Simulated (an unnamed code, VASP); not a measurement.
# TaIn17W3O36 (Ta_In) in two plane-wave programs, part 2 of 2

Wanted: the spread between two codes on one cell, functional and k mesh. Of the first pair: The structure shown is the start of the unnamed-code relaxation below; VASP solves that cell, so the two are compared at the walk's first step.

VASP 6.6.1 and the unnamed code.

So far. Step 3 (VASP: single point, PBEsol, start cell, pair 1): The run ends at a pressure of 1.05 GPa, with forces up to 3.2 eV/Å.

## 4. Differences

Known differences besides the potentials themselves: VASP starts from the moments at which the unnamed code ended; fixed occupations in the unnamed code, narrow Gaussian smearing in VASP; the data sets hold 492 valence electrons in the unnamed code (on its default PAW (the set named soft_2) files) and 466 in VASP; the cutoff is 420 eV in the unnamed code and 520 eV in VASP (PREC = Accurate, projectors in real space); the unnamed code makes its cores anew for this functional, VASP keeps those of its PBE data sets. Total energies have different zeros and are not compared.

Forces on 8 of the 57 atoms, those with the largest forces and the largest differences (eV/Å; atoms numbered as in POSCAR):

| atom | unnamed code x, y, z | VASP x, y, z |
| --- | --- | --- |
| W19 | -1.978, 0.829, 1.602 | -2.113, 0.867, 1.685 |
| W20 | 0.272, 0.099, -2.085 | 0.291, 0.142, -2.180 |
| W21 | -0.390, -2.687, 0.180 | -0.432, -2.905, 0.212 |
| O33 | -2.329, 0.232, 0.073 | -2.377, 0.233, 0.088 |
| O46 | 0.467, -1.234, -0.553 | 0.608, -1.435, -0.718 |
| O51 | 0.640, 1.262, -1.221 | 0.752, 1.509, -1.390 |
| O53 | 1.715, -0.760, -0.704 | 1.911, -0.767, -0.615 |
| O56 | -0.333, 1.080, 2.796 | -0.464, 1.240, 2.948 |

The forces differ by 73 meV/Å r.m.s., which is 9.5 % of the r.m.s. force of 0.771 eV/Å (both taken over all components). Moments aren't recorded for both runs of this pair, so they may hold unlike magnetic states.

## 5. The unnamed code: relaxation, PBEsol

This run makes the geometry at which the two programs are then compared.

The structure compared here is the end of the unnamed-code relaxation.

This is the run of step 2 again, met here at its other cell.

## 6. VASP: single point, PBEsol, relaxed atoms in a fixed cell, pair 2

The same cell, functional and mesh now go to VASP, with its own data sets.

Contents of INCAR:

```
SYSTEM = TaIn17W3O36
PREC = Accurate
ENCUT = 520
EDIFF = 1E-06
NELM = 200
ISMEAR = 0
SIGMA = 0.01
LREAL = Auto
ALGO = Normal
GGA = PS
NBANDS = 272
ISPIN = 2
MAGMOM = 0.01 0 0 0.01 0 0 0 0 0 0.01 0.01 0.02 0 0.01 0 0 0 0.02 0.16 0.33 0.12 0.01 0.01 0.01 0.01 0.01 0 0.02 0 0.02 0.01 0.02 0.02 0.01 0.01 0.01 0.01 0 0.01 -0.01 0 0.01 0 0 0 0.01 0.02 0 0 -0 0 0 0.01 -0 0.02 0 0
LASPH = .TRUE.
LMAXMIX = 4
LORBIT = 11
LWAVE = .FALSE.
LCHARG = .FALSE.
ISIF = 2
ISYM = 0
NUPDOWN = 2
GGA_COMPAT = .FALSE.
NCORE = 2
```

Contents of POSCAR:

```
TaIn17W3O36
1.0
    9.5198765200      0.0000000000      0.0000000000
   -4.7599382600      8.2444549000      0.0000000500
    0.0000000000     -0.0000000500      8.9494161700
In Ta W O
17 1 3 36
Direct
    0.1172744114      0.4206996551      0.0222754158
    0.4475858018      0.0778156643      0.6905418216
    0.7866212765      0.7454956485      0.3469498180
    0.3006282469      0.8815797207      0.0246760760
    0.9695363998      0.2154733870      0.3523951680
    0.2478780237      0.0314224198      0.3577368673
    0.5818276423      0.6988454253      0.0238202859
    0.9152872899      0.3745089352      0.6847039503
    0.2163135811      0.2509971449      0.6454262073
    0.5505847947      0.9164856837      0.3112637263
    0.8771998963      0.5868309614      0.9865159723
    0.0320715118      0.7819316122      0.6485126583
    0.3676389369      0.4529018599      0.3156727670
    0.7041456216      0.1217871407      0.9740745768
    0.0804562948      0.6315299079      0.3164903816
    0.4140887932      0.2963028524      0.9843264565
    0.7553313324      0.9727681930      0.6398079778
    0.6182832995      0.5460727051      0.6833659409
    0.0016051845      0.0018718602      0.9953732771
    0.3337620439      0.6654751366      0.6685082989
    0.6638308761      0.3288258352      0.3370609548
    0.1379316818      0.4505608279      0.2773046407
    0.4683017002      0.1158560947      0.9389244103
    0.7837121020      0.7705061753      0.6061521783
    0.3128106314      0.8630461625      0.2751011945
    0.6418049120      0.5292106841      0.9219052621
    0.9813306152      0.2043725453      0.6026453430
    0.2181255643      0.0232725715      0.6079812722
    0.5542690992      0.6866995835      0.2736618688
    0.8855560566      0.3634483171      0.9324982392
    0.2003126282      0.2193007777      0.3952820909
    0.5355419087      0.8880047144      0.0602710019
    0.8302988489      0.5428453404      0.7169663005
    0.0200579188      0.8039410830      0.4021956116
    0.3538517740      0.4686160315      0.0629949615
    0.6864208341      0.1364605428      0.7248691870
    0.1122069239      0.6457422706      0.0650161921
    0.4612109505      0.3187450713      0.7224839152
    0.7840629930      0.9797361149      0.3921276624
    0.1803232318      0.4795592677      0.7812923518
    0.5060586014      0.1487018918      0.4516591710
    0.8355079253      0.8178644265      0.1103461190
    0.1423427688      0.6378702697      0.5585203402
    0.4942047403      0.3253751482      0.2186665730
    0.8294526108      0.9925009469      0.8753554603
    0.0093497348      0.8312740609      0.8799704440
    0.3887582714      0.5069915423      0.5595208976
    0.6852539310      0.1798875118      0.2115534606
    0.1699566870      0.1747890896      0.8782730084
    0.4931536135      0.8405837611      0.5516508300
    0.8226240357      0.5293114584      0.2269424142
    0.1762615037      0.0162538299      0.1191373548
    0.5220918128      0.6708977613      0.7828992829
    0.8464722896      0.3525517147      0.4476979084
    0.3140281721      0.8251515184      0.7867480796
    0.6446001373      0.4845208854      0.4732829168
    0.9829976217      0.1642510036      0.1132567096
```

Contents of KPOINTS:

```
Points of the shifted mesh
1
Reciprocal
 0.2500000000  0.2500000000  0.2500000000 1
```

PAW data sets: In_d, Ta_pv, W and O (PBE family, release 64).

On the command line:

```console
mpirun -np 8 vasp_std
```

Numbers of over 12 decimals in the logs are rounded to 6 here.

Output:

```text
[banner, memory and clock lines left out]
running    8 mpi-ranks, on    1 nodes
[...]
[... a notice as in an earlier step ...]

 LDA part: xc-table for (Slater+PW92), standard interpolation
 POSCAR, INCAR and KPOINTS ok, starting setup
[...]
entering main loop
       N       E                     dE             d eps       ncg     rms          rms(c)
DAV:   1     0.856727877810E+04    0.85673E+04   -0.19335E+05  1088   0.233E+03
DAV:   2     0.190124039037E+04   -0.66660E+04   -0.64345E+04  1088   0.726E+02
DAV:   3    -0.113223674788E+03   -0.20145E+04   -0.18759E+04  1120   0.334E+02
DAV:   4    -0.450401994387E+03   -0.33718E+03   -0.32876E+03  1488   0.134E+02
[...]
DAV:  19    -0.393045128729E+03    0.14294E-06   -0.24639E-05  1352   0.166E-02    0.203E-02
DAV:  20    -0.393045127385E+03    0.13445E-05   -0.49875E-06   984   0.104E-02    0.137E-02
DAV:  21    -0.393045126859E+03    0.52616E-06   -0.17035E-06   640   0.634E-03
   1 F= -.39304513E+03 E0= -.39304513E+03  d E =-.414220E-13  mag=     2.0000
```

From OUTCAR (step 6):

```text
  FREE ENERGIE OF THE ION-ELECTRON SYSTEM (eV)
  ---------------------------------------------------
  free  energy   TOTEN  =      -393.0451268586 eV

  energy  without entropy=     -393.0451268586  energy(sigma->0) =     -393.04512686

 magnetization (x)
# of ion       s       p       d       tot
------------------------------------------
    1        0.023   0.003   0.001   0.026
    2        0.006   0.001   0.001   0.008
    3        0.010   0.002   0.001   0.013
    4        0.013   0.003   0.001   0.017
    5        0.001   0.001   0.000   0.003
    6        0.003   0.001   0.000   0.004
    7        0.006   0.003   0.000   0.009
    8        0.008   0.002   0.000   0.011
    9        0.006   0.002   0.000   0.008
   10        0.020   0.003   0.002   0.025
   11        0.024   0.004   0.001   0.029
   12        0.038   0.010   0.002   0.050
   13        0.005   0.002   0.001   0.008
[...]
--------------------------------------------------
tot          0.271   0.208   1.316   1.796
```

The run ends at a pressure of -0.21 GPa, with forces up to 0.25 eV/Å.

## 7. Differences

What differs besides the data sets and the points named for the pairs above, as far as they apply: the data sets hold 492 valence electrons in the unnamed code (on its default PAW (the set named soft_2) files) and 466 in VASP; site moments are counted in spheres of each program's own size. Total energies have different zeros and are not compared.

The two programs side by side:

| quantity | unnamed code | VASP | difference |
| --- | --- | --- | --- |
| total moment, fixed by the input (μB) | 2.00 | 2.00 | 0.00 |
| moment on W20 (μB) | 0.33 | 0.70 | -0.37 |
| moment on W19 (μB) | 0.16 | 0.34 | -0.18 |
| moment on W21 (μB) | 0.12 | 0.27 | -0.15 |

Forces on 7 of the 57 atoms, those with the largest forces and the largest differences (eV/Å; atoms numbered as in POSCAR):

| atom | unnamed code x, y, z | VASP x, y, z |
| --- | --- | --- |
| O41 | -0.003, -0.006, 0.004 | -0.086, -0.205, 0.113 |
| O44 | 0.002, -0.003, 0.003 | -0.183, -0.004, -0.106 |
| O45 | -0.007, -0.003, 0.001 | -0.172, -0.013, -0.102 |
| O48 | -0.006, 0.002, -0.003 | 0.120, -0.179, -0.133 |
| O49 | 0.001, 0.001, -0.002 | 0.084, 0.161, -0.088 |
| O50 | 0.001, 0.012, -0.001 | 0.061, 0.164, -0.106 |
| O55 | -0.002, 0.002, -0.004 | -0.116, 0.129, 0.108 |

The forces differ by 62 meV/Å r.m.s., where the r.m.s. force is 0.004 eV/Å in the unnamed code and 0.063 eV/Å in VASP: the atoms lie near their places of rest in the unnamed code, so a percentage would say little (all taken over all components). The total moments and the pattern agree; the site moments differ because the programs count them in spheres of different size.

## 8. The unnamed code: single point, PBEsol, pair 3

With cell and atoms fixed, the geometry can't cause a difference; cores, projectors, grids and the points listed under the comparison can.

The cell is taken from a series of runs on this material, whose earlier steps may have relaxed, scaled, displaced or heated it; both programs get it as it stands.

Contents of input.yaml:

```yaml
crystal:
  checkpoint: "../qp1_M1.relax.run"
  host: checkpoint
total_charge: 1
basis:
  ecutwfc: 420
  xc_grid: 2
hamiltonian:
  xc: pbesol
kpoints:
  mp_grid: { grid: [2, 2, 2], shift: [0.5, 0.5, 0.5] }
magnetization:
  spin_polarized: true
  initial_magnetization: 1
  spin_locking: { lock_magnetization: hard }
scf:
  occupations: { method: fermi_dirac, width: 0.01 }
  max_iter: 60
output:
  forces: true
  eigenvalues: true
  charged_corrections:
    epsilon: [5.58, 5.58, 5.24]
    static_epsilon: [50.41, 50.41, 19.21]
    defect_position: [0.633269, 0.549593, 0.689131]
  eigenstates: { localisation: true }
  populations: true
  efg: {}
checkpoint:
  read: "../qp1_M1.relax.run"
  write: "../qp1_M1.point.run"
  compress: false
  write_wavefunctions: false
  write_every: 100000
```

On the command line:

```console
dft run input.yaml --threads 4 --pin off --max-ram 7536MiB --backend cpu --events-out ev --progress --plain --runs-dir out
```

Output:

```text
crystal.checkpoint: the structure is that of <dir>, a `relax` run, at its step 17: its result, under pbesol at a charge of 1 e; 57 atoms read, 0 with a starting moment; crystal.structure_sha256 for this input is
In, Ta, W: output.efg is read without spin–orbit coupling, which moves field gradients at and beside such atoms by some per cent and up to a factor of two; PAW files take it under magnetization.noncollinear and magnetization.spin_orbit
[...]
Crystal: 57 atoms, lattice volume = 702.406 Å³
[...]
--- Löwdin populations: 57 sites ---
  site symbol       q [e]    m [muB]
     0     In     11.8451     0.0186
     1     In     11.8416     0.0180
     2     In     11.8529     0.0189
     3     In     11.8435     0.0166
     4     Ta     11.2050     0.0276
     5     In     11.8425     0.0161
     6     In     11.8417     0.0182
     7     In     11.8538     0.0194
[...]
53      O      6.6409     0.0051
    54      O      6.6050     0.0046
    55      O      6.6559     0.0006
    56      O      6.6460     0.0056
  spilling = 0.003415 (of n_electrons = 491.000000)
```

Run time: 3.3 min. Hardware: 4 threads of Arm Neoverse V1, shared host; peak memory 4.4 GiB.

## 9. VASP: single point, PBEsol, pair 3

The same cell, functional, mesh and smearing now go to VASP, with its own data sets.

Contents of INCAR:

```
SYSTEM = TaIn17W3O36
PREC = Accurate
ENCUT = 520
EDIFF = 1E-06
NELM = 200
ISMEAR = -1
SIGMA = 0.01
LREAL = Auto
ALGO = Normal
GGA = PS
NELECT = 465
NBANDS = 272
ISPIN = 2
MAGMOM = 0 0 0 0 0 0 0 0.01 0 0.01 0 0.01 0 0 0.01 0 0 0.01 0.03 0.13 0.03 0.01 0.01 0.01 0.01 0 0.01 0.01 0.01 0.01 0.01 0.01 0.01 0.01 0.01 0.01 0.01 0 0.01 0 0 0.01 0 0 0 0.01 0.01 0 0 0.01 0 0.01 0 0 0 0 0
LASPH = .TRUE.
LMAXMIX = 4
LORBIT = 11
LWAVE = .FALSE.
LCHARG = .FALSE.
ISIF = 2
ISYM = 0
NUPDOWN = 1
GGA_COMPAT = .FALSE.
KPAR = 4
```

Contents of POSCAR:

```
TaIn17W3O36
1.0
    9.5198765150      0.0000000000      0.0000000000
   -4.7599382575      8.2444549029      0.0000000460
    0.0000000000     -0.0000000499      8.9494161692
In Ta W O
17 1 3 36
Direct
    0.1176807707      0.4226992476      0.0201220797
    0.4506702882      0.0793644359      0.6886356418
    0.7854201580      0.7437348989      0.3434540567
    0.3012571973      0.8839874501      0.0259251495
    0.9696489678      0.2158604566      0.3518253702
    0.2486792277      0.0319315181      0.3572400563
    0.5803132797      0.6985068739      0.0214642396
    0.9140809776      0.3727885618      0.6862949323
    0.2144511144      0.2478961438      0.6440079360
    0.5505009835      0.9146180031      0.3107033836
    0.8780116687      0.5886326957      0.9835193208
    0.0229769336      0.7828342151      0.6436115598
    0.3673499560      0.4525254451      0.3136597271
    0.7032764192      0.1220641684      0.9734111567
    0.0801897716      0.6324479819      0.3121761569
    0.4141786775      0.2967091550      0.9839222660
    0.7534894004      0.9723734777      0.6362354139
    0.6164218826      0.5460877612      0.6826312925
    0.0017137214      0.0025365537      0.9939737532
    0.3313055519      0.6672239169      0.6662658659
    0.6647985907      0.3298269406      0.3361728515
    0.1361965083      0.4498473992      0.2744298219
    0.4666895421      0.1159553592      0.9370702272
    0.7819661735      0.7695648448      0.6043043077
    0.3132514783      0.8642322863      0.2732779071
    0.6418792224      0.5290635971      0.9203671601
    0.9803582074      0.2034594497      0.6004919164
    0.2195212472      0.0184161126      0.6080864305
    0.5538000647      0.6856372160      0.2702351445
    0.8842877890      0.3627117999      0.9351522345
    0.2017525688      0.2199897249      0.3963037075
    0.5388693902      0.8907797123      0.0606715159
    0.8328199588      0.5454178286      0.7167169987
    0.0191123858      0.8034930634      0.4005836156
    0.3528825465      0.4682897052      0.0604921382
    0.6882519428      0.1375153567      0.7263438592
    0.1122878267      0.6478189358      0.0623204320
    0.4609611307      0.3190428059      0.7170852316
    0.7855340712      0.9793677690      0.3883954767
    0.1728488065      0.4817619870      0.7793041865
    0.5073938664      0.1518442150      0.4504844491
    0.8371442314      0.8181948459      0.1060795273
    0.1505037681      0.6444002146      0.5540223486
    0.4940838028      0.3253838681      0.2179526193
    0.8330004221      0.9910782338      0.8710461910
    0.0186349612      0.8353838858      0.8769916411
    0.3852839648      0.5112250613      0.5587581212
    0.6883058597      0.1836313825      0.2110515588
    0.1708505828      0.1750777854      0.8763563745
    0.4964942080      0.8444075576      0.5491243805
    0.8218165321      0.5294596501      0.2243125651
    0.1746898201      0.0165095550      0.1190486081
    0.5199930701      0.6691242897      0.7811243403
    0.8464722801      0.3562976846      0.4491166219
    0.3337035611      0.8256454860      0.7917485691
    0.6443059138      0.4868848048      0.4711630122
    0.9847909657      0.1631001813      0.1107898953
```

Contents of KPOINTS:

```
Points of the shifted mesh
8
Reciprocal
 0.2500000000  0.2500000000  0.2500000000 1
 0.2500000000  0.2500000000  0.7500000000 1
 0.2500000000  0.7500000000  0.2500000000 1
 0.2500000000  0.7500000000  0.7500000000 1
 0.7500000000  0.2500000000  0.2500000000 1
 0.7500000000  0.2500000000  0.7500000000 1
 0.7500000000  0.7500000000  0.2500000000 1
 0.7500000000  0.7500000000  0.7500000000 1
```

On the command line:

```console
mpirun -np 8 vasp_std
```

Output:

```text
[banner, memory and clock lines left out]
running    8 mpi-ranks, on    1 nodes
[...]
|                                                                             |
|           W    W    AA    RRRRR   N    N  II  N    N   GGGG   !!!           |
|           W    W   A  A   R    R  NN   N  II  NN   N  G    G  !!!           |
|           W    W  A    A  R    R  N N  N  II  N N  N  G       !!!           |
|           W WW W  AAAAAA  RRRRR   N  N N  II  N  N N  G  GGG   !            |
|           WW  WW  A    A  R   R   N   NN  II  N   NN  G    G                |
|           W    W  A    A  R    R  N    N  II  N    N   GGGG   !!!           |
|                                                                             |
|     For optimal performance we recommend to set                             |
|       NCORE = 2 up to number-of-cores-per-socket                            |
|     NCORE specifies how many cores store one orbital (NPAR=cpu/NCORE).      |
|     This setting can greatly improve the performance of VASP for DFT.       |
[...]
DAV:   5    -0.471416486460E+03   -0.11447E+02   -0.11322E+02 11752   0.286E+01BRMIX: very serious problems
 the old and the new charge density differ
 old charge density:   466.00000 new  465.00000
BRMIX: very serious problems
 the old and the new charge density differ
 old charge density:   466.00000 new  465.00000
BRMIX: very serious problems
 the old and the new charge density differ
 old charge density:   466.00000 new  465.00000
BRMIX: very serious problems
 the old and the new charge density differ
 old charge density:   466.00000 new  465.00000
    0.103E+02
DAV:   6    -0.402604397074E+03    0.68812E+02   -0.32723E+02 12864   0.626E+01    0.434E+01
DAV:   7    -0.401832038466E+03    0.77236E+00   -0.39741E+01  9952   0.150E+01    0.331E+01
DAV:   8    -0.400961496672E+03    0.87054E+00   -0.49261E+00 11048   0.689E+00    0.847E+00
DAV:   9    -0.400901061837E+03    0.60435E-01   -0.10911E+00 12144   0.305E+00    0.494E+00
[...]
DAV:  20    -0.400894915099E+03    0.18817E-05   -0.32030E-06  6336   0.617E-03    0.174E-02
DAV:  21    -0.400894913922E+03    0.11770E-05   -0.46057E-06  7952   0.906E-03    0.833E-03
DAV:  22    -0.400894913776E+03    0.14560E-06   -0.66469E-07  4792   0.290E-03
   1 F= -.40089491E+03 E0= -.40089218E+03  d E =-.547225E-02  mag=     1.0000
```

OUTCAR, selected parts (step 9):

```text
  FREE ENERGIE OF THE ION-ELECTRON SYSTEM (eV)
  ---------------------------------------------------
  free  energy   TOTEN  =      -400.8949137761 eV

  energy  without entropy=     -400.8894415225  energy(sigma->0) =     -400.89217765

 magnetization (x)
# of ion       s       p       d       tot
------------------------------------------
    1        0.010   0.001   0.000   0.012
    2        0.010   0.002   0.000   0.012
    3        0.011   0.001   0.000   0.012
    4        0.009   0.001   0.000   0.010
    5        0.009   0.001   0.000   0.010
    6        0.011   0.001   0.001   0.012
    7        0.011   0.001   0.000   0.012
    8        0.014   0.003   0.001   0.017
    9        0.012   0.001   0.000   0.014
   10        0.016   0.002   0.001   0.019
   11        0.007   0.001   0.000   0.008
   12        0.018   0.002   0.001   0.020
   13        0.011   0.001   0.000   0.013
[...]
--------------------------------------------------
tot          0.273   0.131   0.434   0.838
```

The run ends at a pressure of -2.99 GPa, with forces up to 0.20 eV/Å.

## 10. Differences

Compared:

| quantity | unnamed code | VASP | difference |
| --- | --- | --- | --- |
| total moment, fixed by the input (μB) | 1.00 | 1.00 | 0.00 |
| moment on W20 (μB) | 0.13 | 0.29 | -0.16 |
| moment on W21 (μB) | 0.03 | 0.08 | -0.05 |
| moment on W19 (μB) | 0.03 | 0.06 | -0.03 |

Forces on 9 of the 57 atoms, those with the largest forces and the largest differences (eV/Å; atoms numbered as in POSCAR):

| atom | unnamed code x, y, z | VASP x, y, z |
| --- | --- | --- |
| W20 | -0.131, 0.080, -0.089 | 0.069, -0.008, -0.128 |
| O40 | 0.146, 0.218, -0.024 | 0.084, 0.068, 0.064 |
| O43 | 0.381, -0.021, 0.154 | 0.188, -0.049, 0.049 |
| O47 | -0.101, 0.143, 0.088 | -0.045, 0.083, 0.057 |
| O48 | -0.074, 0.125, 0.081 | 0.045, -0.041, -0.052 |
| O50 | -0.168, -0.254, 0.101 | -0.112, -0.124, 0.017 |
| O53 | -0.195, 0.050, -0.094 | -0.187, 0.076, -0.037 |
| O54 | -0.028, 0.081, -0.044 | 0.143, 0.110, 0.050 |
| O55 | 0.155, -0.284, -0.034 | 0.043, -0.100, 0.121 |

The forces differ by 61 meV/Å r.m.s., which is 119.8 % of the r.m.s. force of 0.051 eV/Å (both taken over all components). The cell carries a charge of +1 e against a uniform background, so its pressure also hangs on how the neutralising background is counted, and in a defect's cell a gap may be the spacing between its levels. The total moments and the pattern agree; the site moments differ because the programs count them in spheres of different size.

## 11. Results

```yaml
r_m_s_force_difference_single_point_pbesol_start_cell_pair_1: 9.5 % of the r.m.s. force
r_m_s_force_difference_single_point_pbesol_relaxed_atoms_in_a_fixed_cell_pair_2: 62 meV/Å
r_m_s_force_difference_single_point_pbesol_pair_3: 61 meV/Å
```

What this shows: The r.m.s. force difference is 62 meV/Å (single point, PBEsol, relaxed atoms in a fixed cell, pair 2), beyond the 12 meV/Å picked in this series as the mark of a large difference. The data sets hold unlike numbers of valence electrons (492 in the unnamed code and 466 in VASP and 491 in the unnamed code and 465 in VASP), so part of the differences may come from the potentials. What causes the difference of the single point, PBEsol, start cell, pair 1 pair stays open here. What causes the difference of the single point, PBEsol, relaxed atoms in a fixed cell, pair 2 pair stays open here. What causes the difference of the single point, PBEsol, pair 3 pair stays open here. Such differences can come from data sets, numerical settings and the points named under the comparisons, not from the functional's error against experiment.

[Lines on the potential files, build, host, timing and source positions are cut from VASP's logs without a mark.]

[Logs are printed without paths, hosts, clocks, repeated set-up lines and the standing remarks that a program may print on its own settings, such as how far it seeks lower states.]

[Hosts, paths, dates, database ids (printed as entryN), source tags and the programs' standing remarks are cut or masked in the printed files.]

[VASP runs that did not converge can be left out without a line of their own.]
